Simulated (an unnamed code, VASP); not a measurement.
# Zn3P2O8 (C2/c): VASP beside the unnamed code, part 2 of 3

Aim: how closely do two programs agree when they are given the same cell, functional and k mesh? Of the first pair: The structure shown is the start of the unnamed-code relaxation below; VASP solves that cell, so the two are compared at the walk's first step.

VASP 6.6.1 and the unnamed code.

So far: The starting structure; the unnamed code: relaxation, r2SCAN.

## 3. VASP: single point, r2SCAN, start cell, pair 1

Level of this step: r2SCAN; plane waves and PAW (Zn, P, O) (VASP).

The same cell, functional, mesh and smearing now go to VASP, with its own data sets.

Lines of VASP's logs that name or quote its potential files are left out.

Input file INCAR:

```
SYSTEM = Zn3P2O8
PREC = Accurate
ENCUT = 580
EDIFF = 1E-06
NELM = 120
ISMEAR = -1
SIGMA = 0.01
LREAL = .FALSE.
ALGO = Normal
METAGGA = R2SCAN
LASPH = .TRUE.
NBANDS = 112
LORBIT = 11
LWAVE = .FALSE.
LCHARG = .FALSE.
ISIF = 2
GGA_COMPAT = .FALSE.
EFERMI = MIDGAP
LMIXTAU = .TRUE.
KPAR = 4
```

Input file POSCAR:

```
Zn3P2O8
1.0
    4.0950260000     -2.8205220000      0.0000000000
    4.0950260000      2.8205220000      0.0000000000
   -3.8570170000      0.0000000000     14.4602640000
Zn P O
6 4 16
Direct
    0.1763119380      0.2874454712      0.9316835778
    0.2535179658      0.7464818836      0.7500000346
    0.2874456218      0.1763117874      0.4316835778
    0.7125543782      0.8236879114      0.5683164912
    0.7464820342      0.2535178152      0.2500000345
    0.8236880620      0.7125542276      0.0683164912
    0.0888936001      0.2298928814      0.6287032000
    0.9111064000      0.7701068174      0.3712968691
    0.7701069680      0.9111062494      0.8712968691
    0.2298930320      0.0888934494      0.1287032000
    0.9632683048      0.0225022250      0.1461187361
    0.3698501559      0.2122508091      0.2207232524
    0.4259585814      0.8125425453      0.0790353828
    0.0225023756      0.9632681542      0.6461187361
    0.0367316952      0.9774974738      0.8538813330
    0.2122509597      0.3698500053      0.7207232524
    0.9774976244      0.0367315446      0.3538813330
    0.5740414186      0.1874571534      0.9209646864
    0.7877490403      0.6301496935      0.2792768168
    0.3216134329      0.1104438605      0.5624164606
    0.1874573040      0.5740412680      0.4209646863
    0.6783865671      0.8895558383      0.4375836084
    0.1104440111      0.3216132823      0.0624164606
    0.8125426959      0.4259584307      0.5790353828
    0.8895559889      0.6783864165      0.9375836084
    0.6301498441      0.7877488897      0.7792768167
```

Input file KPOINTS:

```
Automatic mesh
0
Gamma
6 6 2
0 0 0
```

Potentials, in the order of the species: Zn, P and O (PBE family, release 64).

Run with:

```bash
$ mpirun -np 4 vasp_std
```

Numbers of over 12 decimals in the logs are rounded to 6 here.

What it wrote:

```text
[banner, memory and clock lines left out]
running    4 mpi-ranks, on    1 nodes
 distrk:  each k-point on    1 cores,    4 groups
 distr:  one band on    1 cores,    1 groups

 POSCAR found type information on POSCAR ZnP O
 POSCAR found :  3 types and      26 ions
|                                                                             |
|               ----> ADVICE to this user running VASP <----                  |
|                                                                             |
|     You have a (more or less) 'large supercell' and for larger cells it     |
|     might be more efficient to use real-space projection operators.         |
|     Therefore, try LREAL= Auto in the INCAR file.                           |
|     Mind: For very accurate calculation, you might also keep the            |
|     reciprocal projection scheme (i.e. LREAL=.FALSE.).                      |
|                                                                             |

|                                                                             |
|               ----> ADVICE to this user running VASP <----                  |
|                                                                             |
|     You enforced a specific xc type in the INCAR file but a different       |
|     [... a line on the potential file left out ...]
|     I HOPE YOU KNOW WHAT YOU ARE DOING!                                     |
|                                                                             |

 LDA part: xc-table for (None), standard interpolation
 POSCAR, INCAR and KPOINTS ok, starting setup
 FFT: planning ... GRIDC
 FFT: planning ... GRID_SOFT
 FFT: planning ... GRID
 WAVECAR not read
 entering main loop
       N       E                     dE             d eps       ncg     rms          rms(c)
DAV:   1     0.267479670738E+04    0.26748E+04   -0.93142E+04  5832   0.221E+03
DAV:   2     0.256928265602E+03   -0.24179E+04   -0.23038E+04  6208   0.611E+02
DAV:   3    -0.271088772196E+03   -0.52802E+03   -0.51464E+03  6392   0.263E+02
DAV:   4    -0.310006027176E+03   -0.38917E+02   -0.38644E+02  6824   0.800E+01
DAV:   5    -0.310773863814E+03   -0.76784E+00   -0.76511E+00  6888   0.113E+01    0.517E+01
DAV:   6    -0.265770437268E+03    0.45003E+02   -0.50204E+01  8352   0.663E+01    0.301E+01
DAV:   7    -0.248605480251E+03    0.17165E+02   -0.32340E+01  8664   0.323E+01    0.101E+01
DAV:   8    -0.265477670986E+03   -0.16872E+02   -0.93574E+00  7616   0.349E+01    0.508E+00
DAV:   9    -0.243769732351E+03    0.21708E+02   -0.42708E+00  7400   0.165E+01    0.288E+00
DAV:  10    -0.241669521405E+03    0.21002E+01   -0.12782E+00  6184   0.535E+00    0.207E+00
DAV:  11    -0.240875430530E+03    0.79409E+00   -0.64344E-01  6192   0.403E+00    0.103E+00
DAV:  12    -0.240929892179E+03   -0.54462E-01   -0.44420E-01  6192   0.312E+00    0.731E-01
DAV:  13    -0.239672690819E+03    0.12572E+01   -0.51436E-01  5952   0.415E+00    0.263E-01
DAV:  14    -0.239950320979E+03   -0.27763E+00   -0.29290E-01  6160   0.289E+00    0.465E-01
[...]
DAV:  24    -0.240893026776E+03   -0.24540E-02   -0.16433E-03  6440   0.255E-01    0.830E-02
DAV:  25    -0.240892898254E+03    0.12852E-03   -0.33945E-04  6448   0.110E-01    0.554E-02
DAV:  26    -0.240893199678E+03   -0.30142E-03   -0.15402E-04  6248   0.650E-02    0.388E-02
DAV:  27    -0.240893467823E+03   -0.26814E-03   -0.89165E-05  7784   0.867E-02    0.340E-02
DAV:  28    -0.240893544726E+03   -0.76903E-04   -0.78755E-05  8064   0.586E-02    0.154E-02
DAV:  29    -0.240893552926E+03   -0.82001E-05   -0.30193E-05  6656   0.308E-02    0.110E-02
DAV:  30    -0.240893577269E+03   -0.24343E-04   -0.25342E-05  6200   0.244E-02    0.444E-03
DAV:  31    -0.240893577783E+03   -0.51396E-06   -0.27232E-06  4032   0.176E-02
   1 F= -.24089358E+03 E0= -.24089358E+03  d E =0.000000E+00
```

From OUTCAR (step 3):

```text
ion  position               nearest neighbor table
   1  0.176  0.287  0.932-  18 1.89  25 1.96  15 1.97  23 2.01   6 2.96
   2  0.254  0.746  0.750-  16 1.90  26 1.90  15 1.99  14 1.99
   3  0.287  0.176  0.432-  21 1.89  22 1.96  17 1.97  20 2.01   4 2.96
   4  0.713  0.824  0.568-  24 1.89  20 1.96  14 1.97  22 2.01   3 2.96
   5  0.746  0.254  0.250-  19 1.90  12 1.90  11 1.99  17 1.99
   6  0.824  0.713  0.068-  13 1.89  23 1.96  11 1.97  25 2.01   1 2.96
   7  0.089  0.230  0.629-  16 1.52  24 1.52  20 1.56  14 1.56
   8  0.911  0.770  0.371-  19 1.52  21 1.52  22 1.56  17 1.56
   9  0.770  0.911  0.871-  26 1.52  18 1.52  25 1.56  15 1.56
  10  0.230  0.089  0.129-  12 1.52  13 1.52  23 1.56  11 1.56
  11  0.963  0.023  0.146-  10 1.56   6 1.97   5 1.99
  12  0.370  0.212  0.221-  10 1.52   5 1.90
  13  0.426  0.813  0.079-  10 1.52   6 1.89
  14  0.023  0.963  0.646-   7 1.56   4 1.97   2 1.99
  15  0.037  0.977  0.854-   9 1.56   1 1.97   2 1.99
  16  0.212  0.370  0.721-   7 1.52   2 1.90
  17  0.977  0.037  0.354-   8 1.56   3 1.97   5 1.99
  18  0.574  0.187  0.921-   9 1.52   1 1.89
  19  0.788  0.630  0.279-   8 1.52   5 1.90
  20  0.322  0.110  0.562-   7 1.56   4 1.96   3 2.01
  21  0.187  0.574  0.421-   8 1.52   3 1.89
  22  0.678  0.890  0.438-   8 1.56   3 1.96   4 2.01
  23  0.110  0.322  0.062-  10 1.56   6 1.96   1 2.01
  24  0.813  0.426  0.579-   7 1.52   4 1.89
  25  0.890  0.678  0.938-   9 1.56   1 1.96   6 2.01
  26  0.630  0.788  0.779-   9 1.52   2 1.90

  LATTYP: Found a base centered monoclinic cell.
 ALAT       =     8.1900520000
 B/A-ratio  =     0.6887677880
 C/A-ratio  =     1.8273170383
 COS(beta)  =    -0.2577217016

 Subroutine GETGRP returns: Found  4 space group operations
 (whereof  2 operations were pure point group operations)

The static configuration has the point symmetry S_2 .
 The point group associated with its full space group is C_2h.

 Found     26 irreducible k-points:

   k-points           NKPTS =     26   k-points in BZ     NKDIM =     26   number of bands    NBANDS=    112

   dimension x,y,z NGX =    40 NGY =   40 NGZ =  120
   dimension x,y,z NGXF=    80 NGYF=   80 NGZF=  240

   ENCUT  =  580.0 eV  42.63 Ry    6.53 a.u.   9.76  9.76 29.39*2*pi/ulx,y,z

   NELECT =     188.0000    total number of electrons

 k-points in reciprocal lattice and weights: Automatic mesh
   0.00000000  0.00000000  0.00000000       0.014
   0.16666667  0.00000000 -0.00000000       0.056
   0.33333333  0.00000000  0.00000000       0.056
   0.50000000  0.00000000 -0.00000000       0.028
   0.16666667  0.16666667  0.00000000       0.028
   0.33333333  0.16666667 -0.00000000       0.056
   0.50000000  0.16666667  0.00000000       0.056
  -0.33333333  0.16666667 -0.00000000       0.056
  -0.16666667  0.16666667  0.00000000       0.028
[...]
-0.33333333  0.33333333  0.50000000       0.028
   0.50000000  0.50000000  0.50000000       0.014

 average (electrostatic) potential at core
       1 -41.7170       2 -41.5286       3 -41.7170       4 -41.7170       5 -41.5286
       6 -41.7170       7 -91.5064       8 -91.5064       9 -91.5064      10 -91.5064
      11 -77.7156      12 -76.9618      13 -77.0752      14 -77.7155      15 -77.7155
      16 -76.9617      17 -77.7155      18 -77.0752      19 -76.9618      20 -77.5959
      21 -77.0752      22 -77.5959      23 -77.5959      24 -77.0752      25 -77.5959
      26 -76.9617

 E-fermi :   2.2172

 k-point     1 :       0.0000    0.0000    0.0000
  band No.  band energies     occupation
    ...
     90      -0.4877      2.00000
     91      -0.4607      2.00000
     92      -0.2192      2.00000
     93      -0.0655      2.00000
     94       0.1093      2.00000
     95       4.3252      0.00000
     96       5.4790      0.00000
     97       5.5586      0.00000
     98       6.9673      0.00000
     99       8.2827      0.00000
    ...

 k-point     2 :       0.1667    0.0000   -0.0000
  band No.  band energies     occupation
    ...
     90      -0.5075      2.00000
     91      -0.3831      2.00000
     92      -0.2477      2.00000
     93      -0.1285      2.00000
     94       0.0484      2.00000
     95       4.7411      0.00000
     96       5.6439      0.00000
     97       5.9447      0.00000
     98       7.1555      0.00000
     99       8.0991      0.00000
    ...

 k-point     3 :       0.3333    0.0000    0.0000
  band No.  band energies     occupation
    ...
     90      -0.3777      2.00000
     91      -0.3524      2.00000
     92      -0.1913      2.00000
     93      -0.1561      2.00000
     94      -0.0278      2.00000
     95       5.6980      0.00000
     96       6.2033      0.00000
     97       6.7397      0.00000
     98       7.3832      0.00000
     99       7.8099      0.00000
    ...

  Total        0.1991491      0.2020609      0.1166426      0.0000000      0.0000000     -0.0306828
  in kB        0.9552048      0.9691710      0.5594681      0.0000000      0.0000000     -0.1471679
  external PRESSURE =       0.8279480 kB  Pullay stress =       0.0000000 kB

  energy-cutoff  :      580.00
  volume of cell :      334.04
      direct lattice vectors                 reciprocal lattice vectors
     4.095026000 -2.820522000  0.000000000     0.122099347 -0.177272150  0.032567819
     4.095026000  2.820522000  0.000000000     0.122099347  0.177272150  0.032567819
    -3.857017000  0.000000000 14.460264000     0.000000000  0.000000000  0.069155031

 POSITION                                       TOTAL-FORCE (eV/Angst)
 -----------------------------------------------------------------------------------
     -1.69442      0.31345     13.47239        -0.004247     -0.022849     -0.004884
      1.20226      1.39042     10.84520        -0.000000     -0.016396      0.000000
      0.23409     -0.31346      6.24226        -0.004247      0.022849     -0.004884
      4.09895      0.31345      8.21801         0.004247     -0.022849      0.004884
      3.13077     -1.39042      3.61507        -0.000000      0.016396      0.000000
      6.02745     -0.31346      0.98787         0.004247      0.022849      0.004884
     -1.11948      0.39769      9.09121         0.008012     -0.007310      0.011956
      5.45251     -0.39769      5.36905        -0.008012      0.007310     -0.011956
      3.52401      0.39769     12.59918        -0.008012     -0.007310     -0.011956
      0.80903     -0.39769      1.86108         0.008012      0.007310      0.011956
      3.47317     -2.65345      2.11292        -0.017168      0.005068     -0.000227
      1.53239     -0.44451      3.19172        -0.005671     -0.009734      0.014890
      4.76685      1.09037      1.14287        -0.006414     -0.012021     -0.015174
      1.54467      2.65345      9.34305        -0.017168     -0.005068     -0.000227
      0.85986      2.65345     12.34735         0.017168     -0.005068      0.000227
     -0.39612      0.44451     10.42185        -0.005671      0.009734      0.014890
      2.78837     -2.65345      5.11722         0.017168      0.005068      0.000227
     -0.43382     -1.09037     13.31739         0.006414      0.012021      0.015174
      4.72916     -0.44451      4.03842         0.005671     -0.009734     -0.014890
     -0.39996     -0.59561      8.13269         0.005775     -0.012148     -0.006291
      1.49469      1.09037      6.08726         0.006414     -0.012021      0.015174
      4.73300      0.59561      6.32757        -0.005775      0.012148      0.006291
      1.52854      0.59561      0.90256         0.005775      0.012148     -0.006291
      2.83834     -1.09037      8.37300        -0.006414      0.012021     -0.015174
      2.80449     -0.59561     13.55771        -0.005775     -0.012148      0.006291
      2.80065      0.44451     11.26855         0.005671      0.009734     -0.014890
 -----------------------------------------------------------------------------------
    total drift:                                0.010451      0.003397     -0.004941

  FREE ENERGIE OF THE ION-ELECTRON SYSTEM (eV)
  ---------------------------------------------------
  free  energy   TOTEN  =      -240.8935777831 eV

  energy  without entropy=     -240.8935777831  energy(sigma->0) =     -240.89357778

 total charge
# of ion       s       p       d       tot
------------------------------------------
    1        0.393   0.447   9.933  10.772
    2        0.399   0.467   9.937  10.803
    3        0.393   0.447   9.933  10.772
    4        0.393   0.447   9.933  10.772
    5        0.399   0.467   9.937  10.803
    6        0.393   0.447   9.933  10.772
    7        0.899   1.512   0.000   2.412
    8        0.899   1.512   0.000   2.412
    9        0.899   1.512   0.000   2.412
   10        0.899   1.512   0.000   2.412
   11        1.555   3.641   0.000   5.197
   12        1.564   3.632   0.000   5.196
   13        1.563   3.631   0.000   5.193
   14        1.555   3.641   0.000   5.197
   15        1.555   3.641   0.000   5.197
   16        1.564   3.632   0.000   5.196
   17        1.555   3.641   0.000   5.197
   18        1.563   3.631   0.000   5.193
   19        1.564   3.632   0.000   5.196
   20        1.556   3.646   0.000   5.202
   21        1.563   3.631   0.000   5.193
   22        1.556   3.646   0.000   5.202
   23        1.556   3.646   0.000   5.202
   24        1.563   3.631   0.000   5.193
   25        1.556   3.646   0.000   5.202
   26        1.564   3.632   0.000   5.196
--------------------------------------------------
tot         30.919  66.971  59.604 157.494

[... 3 further parts left out ...]
```

The run ends at a pressure of 0.08 GPa, with forces up to 0.024 eV/Å.

## 4. Comparison

Known differences besides the potentials themselves: VASP keeps PBE cores, the unnamed code makes them for the functional; the cutoff is 500 eV in the unnamed code and 580 eV in VASP. Total energies have different zeros and are not compared.

The largest component of a force difference here is 171 meV/Å.

## 5. The unnamed code: relaxation, r2SCAN

This run makes the geometry at which the two programs are then compared. The cell compared in this pair holds 334.40 Å³, against 334.04 Å³ for the pair before.

The structure compared here is the end of the unnamed-code relaxation.

This is the run of step 2 again, met here at its other cell.

(Part 2 of 3 ends here.)

[Lines on the potential files, build, host, timing and source positions are cut from VASP's logs without a mark.]

[Logs are printed without paths, hosts, clocks, repeated set-up lines and the standing remarks that a program may print on its own settings, such as how far it seeks lower states.]

[Hosts, paths, dates, database ids (printed as entryN), source tags and the programs' standing remarks are cut or masked in the printed files.]

[VASP runs that did not converge can be left out without a line of their own.]
